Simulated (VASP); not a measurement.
The system is Tm3BF.

```xyz
5
Lattice="4.3739 0.0000 0.0000 0.0000 4.3739 0.0000 0.0000 0.0000 4.3675" Properties=species:S:1:pos:R:3 pbc="T T T"
Tm    2.1870    0.0000    2.1198
Tm    2.1870    2.1870    4.3022
Tm    0.0000    2.1870    2.1198
B     2.1870    2.1870    2.1186
F     0.0000    0.0000    4.3534
```

The cell was built from a structure type or drawn by symmetry, and may not be a known phase.

* Program: VASP 6.6.1
* Task: relaxation of cell and atoms
* Functional: PBE
* Potentials or basis: VASP PAW PBE potentials, release 64 (Tm_3, B, F), 4f in core
* Cutoff: 600 eV
* k mesh: 4 × 4 × 4
* Occupations: gaussian, width 0.1 eV
* Spin: no spin polarisation

At the start: pressure 38.1 GPa; volume 16.71 Å³/atom.

Q: How do energy, volume and symmetry change on relaxing?

A: Over 44 steps the energy falls by 1218.8 meV/atom and the volume is 24.42 Å³/atom (+46.1 %); space group P4mm (No. 99, to 0.1 Å) before, P4/mmm (No. 123, to 0.1 Å).

The path:
```tsv
step	energy change (eV)	largest force (eV/Å)	pressure (GPa)	volume (Å³)
1	0.0000	0.1466	38.06	83.56
3	-3.4238	0.1329	0.23	120.24
5	-3.4253	0.1496	0.03	120.64
7	-3.4273	0.1916	0.45	119.77
9	-3.4339	0.2612	0.55	119.59
11	-3.4789	0.5300	0.90	118.87
13	-3.9303	1.5417	2.29	115.98
15	-4.4873	1.7643	13.01	104.30
17	-5.1878	1.1822	8.71	109.51
19	-5.1927	1.1462	8.25	109.82
21	-5.1952	1.1580	8.34	109.78
23	-5.2000	1.2056	8.73	109.61
25	-5.2128	1.2102	8.60	109.79
27	-5.2680	1.2299	7.98	110.62
29	-5.4560	1.2926	5.65	113.98
31	-5.6946	1.3666	-1.87	128.09
33	-5.7358	1.2628	-0.57	125.14
35	-5.8891	0.4700	-0.75	125.53
37	-6.0041	0.0719	-0.68	125.11
39	-6.0785	0.4329	-0.03	122.51
41	-6.0850	0.3229	-0.06	122.48
43	-6.0927	0.0701	0.05	122.01
44	-6.0939	0.0299	0.03	122.11
```

Final structure:
```xyz
5
Lattice="4.9243 0.0000 0.0000 0.0000 4.9243 0.0000 0.0000 0.0000 5.0356" Properties=species:S:1:pos:R:3 pbc="T T T"
Tm    2.4622    0.0000    1.9475
Tm    2.4622    2.4622    4.4640
Tm    0.0000    2.4622    1.9475
B     2.4622    2.4622    1.9508
F     0.0000    0.0000    1.9651
```

Caveat: the electronic state changed during the relaxation; the volume moved by over 15 % at a fixed basis, so the end points are rough; an odd number of electrons without spin polarisation forces a metal; a magnetic or distorted state may lie lower; the run has no spin polarisation.

Time and hardware: the PBE cell relaxation behind this (5 atoms in its input) took 12 min of wall time on one MPI rank of Intel Xeon 6975P-C (Granite Rapids). Command: `mpirun -np 1 vasp_std > vasp.out`. The host was shared with other jobs, which can slow a run.
